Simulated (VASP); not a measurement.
**MnS with r2SCAN + U: from relaxation to properties**

Aim: relax MnS, then compute properties on the relaxed cell. The steps: relaxing cell and atoms (r2SCAN + U), second relaxation, single point with fields (r2SCAN + U), bands along the symmetry lines (r2SCAN + U), density of states (r2SCAN + U), elastic tensor by finite strains (r2SCAN + U) and band structure (r2SCAN + U), changed input. The start cell is built, not measured: it takes the structure of a Materials Project entry for MnSe (space group 225 there), with some of its atoms replaced by other elements, volume scaled by an estimate.

Program: VASP 6.6.1. Level of theory: r2SCAN, DFT+U (Mn d 2 eV), spin-polarised from a ferromagnetic start (one magnetic atom a cell); plane waves and PAW (Mn_pv, S), in the first sound run; inputs show where later runs differ. Results are calculated unless marked as measured.

**What experiment says.**

For MnS, rock salt (ground crystallites grown by iodine chemical vapor transport), “Selective orbital imaging of excited states with x-ray spectroscopy: the example of alpha-MnS” (2021, arxiv:2101.01947) gives, by powder X-ray diffraction: lattice constant a (cubic lattice constant) 5.224 Å [Measured on a few ground crystallites selected from the growth batch; measurement …].

Most raw output is cut from this account.

## Step 1: The structure

Before any relaxation, the start is as follows. Symmetry: Fm-3m, No. 225, cubic system. Conventional cell: a = 5.360 Å, b = 5.360 Å, c = 5.360 Å, α = 90.00°, β = 90.00°, γ = 90.00°. Mn has 6 S at 2.68 Å nearest. Nearest to S lie 6 Mn at 2.68 Å. It derives from MnSe. it takes the structure of a Materials Project entry for MnSe (space group 225 there), with some of its atoms replaced by other elements, volume scaled by an estimate. Farther neighbours and most contacts between anions are not listed.

Structure file:

```
Mn S
1.0
     0.00000    2.67987    2.67987
     2.67987    0.00000    2.67987
     2.67987    2.67987    0.00000
Mn S
1 1
Direct
  0.00000 0.00000 0.00000
  0.50000 0.50000 0.50000
```

## Step 2: Relaxing cell and atoms (r2SCAN + U)

Properties are meant for the cell that this level of theory prefers, so cell and atoms are relaxed first (ISIF = 3) until forces and stress are small; EDIFFG sets the threshold. r2SCAN adds the kinetic-energy density, costs more than a GGA and is run with LASPH. A Hubbard U penalises fractional filling of the localised shell, which semilocal functionals favour.

Input file INCAR:

```
SYSTEM = MnS
PREC = Accurate
ENCUT = 400
EDIFF = 1E-06
NELM = 100
ISMEAR = 0
SIGMA = 0.05
LREAL = .FALSE.
ALGO = Normal
METAGGA = R2SCAN
LASPH = .TRUE.
ISPIN = 2
MAGMOM = 4 0
LDAU = .TRUE.
LDAUTYPE = 2
LDAUL = 2 -1
LDAUU = 2 0
LDAUJ = 0 0
LDAUPRINT = 1
LMAXMIX = 4
LORBIT = 11
LWAVE = .FALSE.
LCHARG = .FALSE.
IBRION = 2
NSW = 60
ISIF = 3
EDIFFG = -0.01
```

Input file POSCAR:

```
MnS
1.0
    0.0000000000      2.6798720000      2.6798720000
    2.6798720000      0.0000000000      2.6798720000
    2.6798720000      2.6798720000      0.0000000000
Mn S
1 1
Direct
    0.0000000000      0.0000000000      0.0000000000
    0.5000000000      0.5000000000      0.5000000000
```

Input file KPOINTS:

```
Automatic mesh
0
Gamma
7 7 7
0 0 0
```

The projector-augmented-wave data sets are Mn_pv and S (PBE family, release 64).

Started as:

```
$ mpirun -np 1 vasp_std
```

Wall time 7 min (1 MPI rank of AMD EPYC 7R43, shared host); peak memory 0.14 GiB.

The cell holds one magnetic atom, so no antiferromagnetic order fits into it. Experiment finds antiferromagnetic order in this phase (below 150 K, arxiv:1108.4537), so this ferromagnetic run describes another state. The gap is read on the k-mesh alone, so it is an upper bound where the band edges lie off the mesh. Direct gaps are counted within one spin. The valence top and the conduction bottom belong to opposite spins. The PAW data sets were made with PBE, which is usual practice but a small mismatch for other functionals. The run keeps the 48 symmetry operations of its start, so it cannot find a distortion of lower symmetry.

Step by step:

```
step  energy less that of the first step (eV)  largest force (eV/Å)  pressure (GPa)  volume (Å³)
   1                                   0.0000                0.0000           -4.90        38.49
   2                                  -0.0313                0.0000            2.25        35.31
   3                                  -0.0371                0.0000            0.02        36.17
```

```
conventional cell, symmetrised  before  after  change
                         a (Å)   5.360  5.250  -2.1 %
                         b (Å)   5.360  5.250  -2.1 %
                         c (Å)   5.360  5.250  -2.1 %
              volume (Å³/atom)   19.25  18.09  -6.0 %
```

Final coordinates:

```xyz
2
Lattice="0.0000 2.6249 2.6249 2.6249 0.0000 2.6249 2.6249 2.6249 0.0000" Properties=species:S:1:pos:R:3 pbc="T T T"
Mn    0.0000    0.0000    0.0000
S     2.6249    2.6249    2.6249
```

Numbers from this step:

* electrons: 19
* bands: 15
* irreducible k-points: 20
* symmetry operations: 48
* free energy (TOTEN): -24.39 eV
* Fermi energy: 6.252 eV
* pressure: 0.02243 GPa
* moment of the cell, from the last line of the log: 5 μB
* metallic: no
* valence top at k: -0.2857, 0.1429, 0
* conduction bottom at k: 0.4286, 0.4286, 0
* least direct gap on the k-mesh, within one spin: 3.587 eV
* SCF cycles over all ionic steps: 37
* gap on the k-mesh: 0.9457 eV

Spin moment in the PAW sphere by atom:

```
atom  spin moment in the PAW sphere (μB)
 Mn1                                4.59
  S2                                0.10
```

It ends with forces that vanish by symmetry and a pressure of 0.02 GPa.

## Step 3: Second relaxation

A relaxation keeps the plane waves of the cell it began with, so it is repeated from the new cell, on a basis made for it.

INCAR is that of step 2.

Input file POSCAR:

```
MnS
1.0
    0.0000000000      2.6248614302      2.6248614302
    2.6248614302      0.0000000000      2.6248614302
    2.6248614302      2.6248614302      0.0000000000
Mn S
1 1
Direct
    0.0000000000      0.0000000000      0.0000000000
    0.5000000000      0.5000000000      0.5000000000
```

KPOINTS is that of step 2.

Started as:

```
$ mpirun -np 1 vasp_std
```

Elapsed: 97 s, on 1 MPI rank; peak memory 0.13 GiB.

Little changed from the start: no atom moved by 0.005 Å and no cell edge by 0.1 %.

Numbers from this step:

```yaml
pressure: 0.07001 GPa
scf_cycles_over_all_ionic_steps: 16
gap_on_the_k_mesh: 0.9445 eV
```

It ends with forces that vanish by symmetry and a pressure of 0.07 GPa. The volume moved by under 0.01 %: the run met its threshold at the first step.

## Step 4: Single point with fields (r2SCAN + U)

A single point on the relaxed cell gives a clean self-consistent state, with density, ELF and potential written out.

INCAR: that of step 3 with these lines changed.

```diff
@@ -22,6 +22,5 @@
 LWAVE = .FALSE.
-LCHARG = .FALSE.
-IBRION = 2
-NSW = 60
-ISIF = 3
-EDIFFG = -0.01
+LCHARG = .TRUE.
+ISIF = 2
+LELF = .TRUE.
+LVHAR = .TRUE.
```

POSCAR is that of step 3.

KPOINTS is that of step 3.

Started as:

```
$ mpirun -np 1 vasp_std
```

Elapsed: 2 min, on 1 MPI rank; peak memory 0.12 GiB.

With spin, VASP writes an ELF for each channel.

This step gave:

* SCF cycles: 16

Valence electrons inside each PAW sphere by angular momentum. Sphere charges, by row:

```
atom  s (e)  p (e)  d (e)  tot (e)
 Mn1  0.215  6.156  4.882    11.25
  S2  1.308  2.487      0    3.796
```

Spin density in the ac plane of the conventional cell at fractional y = 0.000, with atoms of Mn and S within 0.2 Å of it.

Ten even steps from '_' (0.0 e/Å³) to '@' (6.2 e/Å³), each cell a mean:
```
##--____________________..++
..________________________..
____________________________
____________________________
____________________________
____________--==..__________
__________..##@@==__________
__________..++##--__________
____________....____________
____________________________
____________________________
____________________________
==..______________________--
@@==____________________..##
```
Columns run along a (5.2 Å), rows up along c (5.2 Å), edges of the conventional cell, whose origin can differ from the input's. Atoms in or near the plane, at fractional coordinates: Mn at (0.00, 0.00), Mn at (0.50, 0.50), S at (0.50, 0.00), S at (0.00, 0.50).

ELF of up spins in the ac plane of the conventional cell at fractional y = 0.000, with atoms of Mn and S within 0.2 Å of it. It is the smooth field of the valence electrons, not physical close to the nuclei.

Ten even steps from '_' (0.04) to '@' (0.83), each cell a mean:
```
__::::::%%@@##**@@@@++..::..
::::..::##@@@@@@@@%%--..::::
........--##%%%%##++..__....
++==::....::::::::..__..--++
@@@@##::....::::......++%%@@
%%@@@@==..::::::::..::##@@@@
==%%@@++..::____::::::%%@@**
**@@@@++..::..__::::::%%@@##
@@@@%%--..::::::::..::##@@@@
%%##++..__............--##%%
::::..__..--++++==::....::::
::......++%%@@@@@@##::....::
::::..::##@@@@%%@@@@==..::::
__::::::%%@@**==%%@@++..::__
```
Columns run along a (5.2 Å), rows up along c (5.2 Å), edges of the conventional cell, whose origin can differ from the input's. Atoms in or near the plane, at fractional coordinates: Mn at (0.00, 0.00), Mn at (0.50, 0.50), S at (0.50, 0.00), S at (0.00, 0.50).

Electrostatic potential energy in the ac plane of the conventional cell at fractional y = 0.000, with atoms of Mn and S within 0.2 Å of it. With pseudopotentials it is smooth inside the atoms' cores, unlike the true potential.

Ten even steps from '_' (-87 eV) to '@' (2 eV), each cell a mean:
```
==++##@@@@++____--%%@@%%**==
**##@@@@@@%%++==##@@@@@@%%**
%%@@@@@@@@@@@@@@@@@@@@@@@@%%
@@@@@@@@@@@@@@@@@@@@@@@@@@@@
%%@@@@@@@@@@####%%@@@@@@@@%%
::++@@@@@@##++++**%%@@@@##--
__::%%@@%%**==--++##@@@@==__
__--%%@@%%**====++##@@@@++__
==##@@@@@@%%****##@@@@@@%%++
@@@@@@@@@@@@%%%%@@@@@@@@@@@@
@@@@@@@@@@@@@@@@@@@@@@@@@@@@
##%%@@@@@@@@%%%%@@@@@@@@@@##
++**%%@@@@##--::++@@@@@@##++
--++##@@@@==____::%%@@%%**==
```
Columns run along a (5.2 Å; values clipped at the 3rd and 97th percentile), rows up along c (5.2 Å), edges of the conventional cell, whose origin can differ from the input's. Atoms in or near the plane, at fractional coordinates: Mn at (0.00, 0.00), Mn at (0.50, 0.50), S at (0.50, 0.00), S at (0.00, 0.50).

In this run the pressure is 0.07 GPa, small enough to go on.

## Step 5: Bands along the symmetry lines (r2SCAN + U)

This step: r2SCAN, DFT+U (Mn d 2 eV), spin-polarised from a ferromagnetic start; plane waves and PAW (Mn_pv, S) (VASP 6.6.1).

Levels along the symmetry lines show where the bands peak and cross; KPOINTS_OPT computes them in the converged potential.

INCAR: that of step 4 with these lines changed.

```diff
@@ -12,3 +12,3 @@
 ISPIN = 2
-MAGMOM = 4 0
+MAGMOM = 4.593 0.099
 LDAU = .TRUE.
@@ -22,5 +22,2 @@
 LWAVE = .FALSE.
-LCHARG = .TRUE.
-ISIF = 2
-LELF = .TRUE.
-LVHAR = .TRUE.
+LCHARG = .FALSE.
```

POSCAR is that of step 4.

KPOINTS is that of step 4.

Input file KPOINTS_OPT:

```
Line mode
16
Line-mode
Reciprocal
  0.00000000   0.00000000   0.00000000 GAMMA
  0.50000000   0.00000000   0.50000000 X

  0.50000000   0.00000000   0.50000000 X
  0.50000000   0.25000000   0.75000000 W

  0.50000000   0.25000000   0.75000000 W
  0.37500000   0.37500000   0.75000000 K

  0.37500000   0.37500000   0.75000000 K
  0.00000000   0.00000000   0.00000000 GAMMA

  0.00000000   0.00000000   0.00000000 GAMMA
  0.50000000   0.50000000   0.50000000 L

  0.50000000   0.50000000   0.50000000 L
  0.62500000   0.25000000   0.62500000 U

  0.62500000   0.25000000   0.62500000 U
  0.50000000   0.25000000   0.75000000 W

  0.50000000   0.25000000   0.75000000 W
  0.50000000   0.50000000   0.50000000 L

  0.50000000   0.50000000   0.50000000 L
  0.37500000   0.37500000   0.75000000 K

  0.62500000   0.25000000   0.62500000 U
  0.50000000   0.00000000   0.50000000 X
```

Started as:

```
$ mpirun -np 1 vasp_std
```

Wall time 7.8 min (1 MPI rank); peak memory 0.13 GiB.

This step gave:

| Item | Value |
| --- | --- |
| pressure | 0.06999 GPa |
| least gap on mesh and path | 0.8215 eV |
| least direct gap on mesh and path | 3.491 eV |
| valence top at k | 0.5, 0.5, 0.5 |
| conduction bottom at k | 0.5, 0, 0.5 |

Spin up. The electronic bands at the labelled points (eV, zero at the valence-band top; v1 is the highest filled band, c1 the lowest empty one):

```
          point     v4     v3     v2     v1    c1
              Γ  -4.51  -1.59  -1.59  -1.59  2.31
0.47 of the way  -4.42  -2.17  -2.06  -2.06  4.36
              X  -4.02  -3.54  -3.20  -3.20  1.29
0.53 of the way  -3.84  -3.71  -3.28  -2.75  2.66
              W  -3.72  -3.52  -3.52  -2.62  4.45
0.53 of the way  -3.98  -3.62  -3.24  -2.19  3.58
              K  -4.08  -3.63  -3.19  -1.78  2.93
0.53 of the way  -4.23  -3.02  -2.12  -0.21  5.08
              Γ  -4.51  -1.59  -1.59  -1.59  2.31
0.53 of the way  -4.31  -3.39  -0.67  -0.67  4.14
              L  -4.13  -3.56   0.00   0.00  3.49
0.47 of the way  -4.12  -3.59  -1.47  -0.60  4.24
              U  -4.08  -3.63  -3.19  -1.78  2.93
0.53 of the way  -3.94  -3.61  -3.26  -2.28  3.74
              W  -3.72  -3.52  -3.52  -2.62  4.45
0.47 of the way  -4.12  -3.60  -2.02  -1.18  4.75
              L  -4.13  -3.56   0.00   0.00  3.49
0.47 of the way  -4.12  -3.59  -1.47  -0.60  4.24
              K  -4.08  -3.63  -3.19  -1.78  2.93
      jump to U  -4.08  -3.63  -3.19  -1.78  2.93
0.47 of the way  -3.92  -3.90  -3.19  -2.64  1.94
              X  -4.02  -3.54  -3.20  -3.20  1.29
```

Of the projections kept (Mn, S), the largest for each band there; the rest of the weight can lie on other orbitals:

```
point       v4       v3       v2       v1       c1
    Γ  Mn 1.00   S 0.95   S 0.95   S 0.95   S 0.51
    X  Mn 1.00  Mn 0.95   S 0.88   S 0.88  Mn 0.91
    W  Mn 0.96  Mn 0.77  Mn 0.77  Mn 0.76  Mn 0.60
    K  Mn 1.00  Mn 0.89  Mn 0.85   S 0.51  Mn 0.81
    Γ  Mn 1.00   S 0.95   S 0.95   S 0.95   S 0.51
    L  Mn 1.00  Mn 0.93   S 0.57   S 0.57  Mn 0.55
```

Spin down. The electronic bands at the labelled points (eV, zero at the valence-band top; v1 is the highest filled band, c1 the lowest empty one):

```
          point     v3     v2     v1    c1    c2    c3    c4
              Γ  -1.33  -1.33  -1.33  2.26  2.26  2.26  2.27
0.47 of the way  -3.89  -2.23  -2.23  1.56  2.51  3.24  3.45
              X  -5.29  -2.89  -2.89  0.82  2.81  3.06  3.83
0.53 of the way  -5.03  -3.55  -3.38  1.76  2.92  3.53  3.67
              W  -4.42  -4.42  -3.72  2.96  3.01  3.01  3.58
0.53 of the way  -4.75  -4.34  -3.25  2.32  3.19  3.48  3.60
              K  -4.85  -4.40  -2.91  2.02  3.42  3.59  3.66
0.53 of the way  -4.17  -2.70  -2.32  2.75  2.77  2.94  3.38
              Γ  -1.33  -1.33  -1.33  2.26  2.26  2.26  2.27
0.53 of the way  -4.26  -2.24  -2.24  2.67  2.86  2.86  3.81
              L  -6.02  -2.74  -2.74  3.53  3.53  3.64  4.23
0.47 of the way  -5.66  -3.44  -2.81  3.04  3.47  3.53  4.16
              U  -4.85  -4.40  -2.91  2.02  3.42  3.59  3.66
0.53 of the way  -4.72  -4.33  -3.33  2.40  3.15  3.44  3.60
              W  -4.42  -4.42  -3.72  2.96  3.01  3.01  3.58
0.47 of the way  -5.40  -3.74  -2.98  3.09  3.09  3.62  3.99
              L  -6.02  -2.74  -2.74  3.53  3.53  3.64  4.23
0.47 of the way  -5.66  -3.44  -2.81  3.04  3.47  3.53  4.16
              K  -4.85  -4.40  -2.91  2.02  3.42  3.59  3.66
      jump to U  -4.85  -4.40  -2.91  2.02  3.42  3.59  3.66
0.47 of the way  -5.16  -3.51  -2.90  1.29  3.04  3.34  3.78
              X  -5.29  -2.89  -2.89  0.82  2.81  3.06  3.83
```

Of the projections kept (Mn, S), the largest for each band there; the rest of the weight can lie on other orbitals:

```
point      v3      v2      v1       c1       c2       c3       c4
    Γ  S 0.96  S 0.96  S 0.96  Mn 1.00  Mn 1.00  Mn 1.00  Mn 1.00
    X  S 0.85  S 0.91  S 0.91  Mn 1.00  Mn 1.00  Mn 0.98  Mn 1.00
    W  S 0.84  S 0.84  S 0.74  Mn 1.00  Mn 0.94  Mn 0.94  Mn 0.97
    K  S 0.84  S 0.76  S 0.82  Mn 0.96  Mn 0.98  Mn 0.96  Mn 1.00
    Γ  S 0.96  S 0.96  S 0.96  Mn 1.00  Mn 1.00  Mn 1.00  Mn 1.00
    L  S 0.69  S 0.73  S 0.73  Mn 1.00  Mn 1.00  Mn 0.97   S 0.53
```

The path lowers the gap by 0.12 eV against the mesh alone, so a band edge lies off the mesh.

Spin up: The path shows an indirect gap of 1.29 eV (valence top at L, conduction bottom at X). The least direct gap is 3.49 eV. Spin down: On this path the gap is indirect, 2.15 eV, with the valence top at Γ and the conduction bottom at X. The least direct gap is 3.59 eV.

## Step 6: Density of states (r2SCAN + U)

Here the states are counted by energy and projected on the atoms. The mesh is finer than in the run before.

INCAR: that of step 5 with these lines changed.

```diff
@@ -5,3 +5,3 @@
 NELM = 100
-ISMEAR = 0
+ISMEAR = -5
 SIGMA = 0.05
@@ -23 +23,2 @@
 LCHARG = .FALSE.
+NEDOS = 2001
```

POSCAR is that of step 5.

Input file KPOINTS:

```
Automatic mesh
0
Gamma
11 11 11
0 0 0
```

Started as:

```
$ mpirun -np 1 vasp_std
```

It took 4.7 min on 1 MPI rank; peak memory 0.13 GiB.

This step gave:

| Quantity | Value |
| --- | --- |
| irreducible k-points | 56 |
| Fermi energy | 6.022 eV |
| pressure | 0.05742 GPa |
| valence top at k | 0.4545, 0, 0 |
| conduction bottom at k | 0.4545, 0.4545, 0 |
| least direct gap on the k-mesh, within one spin | 3.564 eV |
| gap on the k-mesh | 0.8779 eV |

The density of states has structure finer than the step of the table below, so its rows give means over 1 eV, whole bins alone (the curve runs from -12.0 to 6.07 eV). Peaks (eV: height): total down -5.1: 1.77, -2.9: 2.24, 3.6: 4.65, 3.8: 6.07; total up -5.4: 4.83, -5.3: 4.57, -4.1: 10.5, -3.6: 4.33; Mn d up -5.4: 2.70, -4.1: 9.75, -3.6: 3.15; Mn d down 3.6: 3.78, 3.8: 5.35; S p up -5.4: 0.775, -5.3: 0.687, -3.6: 0.378, -1.6: 0.326.

States under -12.0 eV and over 6.1 eV are left out. The density of states by energy, zero at the valence-band top; means over each step; values in states/eV/cell:

```
energy (eV)  total down  total up  Mn d up  Mn d down   S p up  S p down
         -8           0         0        0          0        0         0
         -7           0    0.0751   0.0143          0   0.0170         0
         -6      0.0815     0.890    0.271    0.00194    0.194    0.0254
         -5       0.733      2.05     1.32     0.0185    0.250     0.245
         -4       0.495      2.52     2.23     0.0201   0.0554     0.187
         -3        1.32      1.01    0.523      0.110    0.180     0.571
         -2       0.364     0.765    0.227     0.0292    0.250     0.174
         -1     0.00721     0.636    0.180     1.9e-4    0.240   0.00394
          0           0     0.241   0.0741          0   0.0989         0
          1      0.0627    6.9e-4        0     0.0331   9.6e-6   0.00120
          2       0.465    0.0590   5.2e-4      0.290  0.00274    0.0108
          3        2.03     0.155  0.00294       1.52   0.0124    0.0314
          4        2.28     0.509   0.0141       1.85   0.0495    0.0638
          5       0.445     0.306  0.00789      0.224   0.0298    0.0351
```

The gap on this mesh is 0.88 eV, over the 0.82 eV of the band run, since this mesh misses a band edge. In the top eV of the valence band the largest shares in the PAW spheres are S p 40 % and Mn d 30 %. The rest lies in smaller channels or between the spheres.

## Step 7: Bands along the symmetry lines (r2SCAN + U) (run 2)

The mesh alone shows little of the dispersion and can miss band extrema, so KPOINTS_OPT adds a path through the symmetry points after the self-consistent cycle.

INCAR: that of step 6 with these lines changed.

```diff
@@ -5,3 +5,3 @@
 NELM = 100
-ISMEAR = -5
+ISMEAR = 0
 SIGMA = 0.05
@@ -23,2 +23 @@
 LCHARG = .FALSE.
-NEDOS = 2001
```

POSCAR is that of step 6.

Input file KPOINTS:

```
Automatic mesh
0
Gamma
7 7 7
0 0 0
```

KPOINTS_OPT is that of step 5.

Started as:

```
$ mpirun -np 1 vasp_std
```

The job ended after 7.5 min (1 MPI rank; peak memory 0.13 GiB).

Numbers from this step:

```yaml
irreducible_k_points: 20
fermi_energy: 6.252 eV
pressure: 0.06999 GPa
valence_top_at_k: 0.5, 0.5, 0.5
conduction_bottom_at_k: 0.5, 0, 0.5
```

Spin up. The electronic bands at the labelled points (eV, zero at the valence-band top; v1 is the highest filled band, c1 the lowest empty one):

(Unchanged from step 5.)

Of the projections kept (Mn, S), the largest for each band there; the rest of the weight can lie on other orbitals:

(Unchanged from step 5.)

(Continued in part 2 of 2.)

[Lines on the potential files, build, host, timing and source positions are cut from VASP's logs without a mark.]

[Logs are printed without paths, hosts, clocks, repeated set-up lines and the standing remarks that a program may print on its own settings, such as how far it seeks lower states.]

[Hosts, paths, dates, database ids (printed as entryN), source tags and the programs' standing remarks are cut or masked in the printed files.]

[A measured line is paired with the nearest computed mode of its activity, which favours agreement.]

[In band tables of VASP the shares of atoms and orbitals are scaled to a sum of 1 inside the atoms' spheres.]
